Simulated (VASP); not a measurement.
# PbS: NMR shieldings and orbital susceptibility

PbS, Fm-3m (no. 225), 2 atoms in the cell. LDA, GIPAW shieldings; PAW potentials Pb_d, S (LDA set).

## Input

INCAR:
```
  ALGO = Normal
  EDIFF = 1E-7
  ENCUT = 650
  GGA = CA
  ISMEAR = 0
  KPAR = 2
  LASPH = True
  LCHARG = False
  LCHIMAG = True
  LNMR_SYM_RED = True
  LREAL = False
  LWAVE = False
  NELM = 120
  NLSPLINE = True
  PREC = Accurate
  SIGMA = 0.01
```

KPOINTS:
```
Automatic mesh
0
Gamma
  13 13 13
  0 0 0
```

POSCAR:
```
PbS
1.0
    0.0000000000      2.9657500000      2.9657500000
    2.9657500000      0.0000000000      2.9657500000
    2.9657500000      2.9657500000      0.0000000000
Pb S
1 1
Direct
    0.0000000000      0.0000000000      0.0000000000
    0.5000000000      0.5000000000      0.5000000000
```

Commands:
```
cat potpaw_LDA.64/Pb_d/POTCAR potpaw_LDA.64/S/POTCAR > POTCAR
mpirun -np 2 vasp_std > vasp.out
```

## Result

- Orbital susceptibility (1e-6 cm³ per mole of cells): -26.3

Absolute shieldings:

| Atoms | Isotropic (ppm) | Span (ppm) |
|---|---|---|
| Pb1 | 6085.4 | 0.0 |
| S1 | 799.6 | 0.0 |

Two forms of the response, pGv and vGv, give -26.3 and -27.0 x 10^-6 cm³/mol for the orbital susceptibility of the cell.

The shieldings include the G = 0 term, which follows from the susceptibility (pGv form unless LVGVAPPL = T).

Limits: The response is non-relativistic, which costs accuracy next to heavy atoms.

VASP 6.6.1 took 940 s on 2 cores (Intel Xeon Platinum 8259CL @ 2.50GHz (Skylake/Cascade Lake)), a shared host.
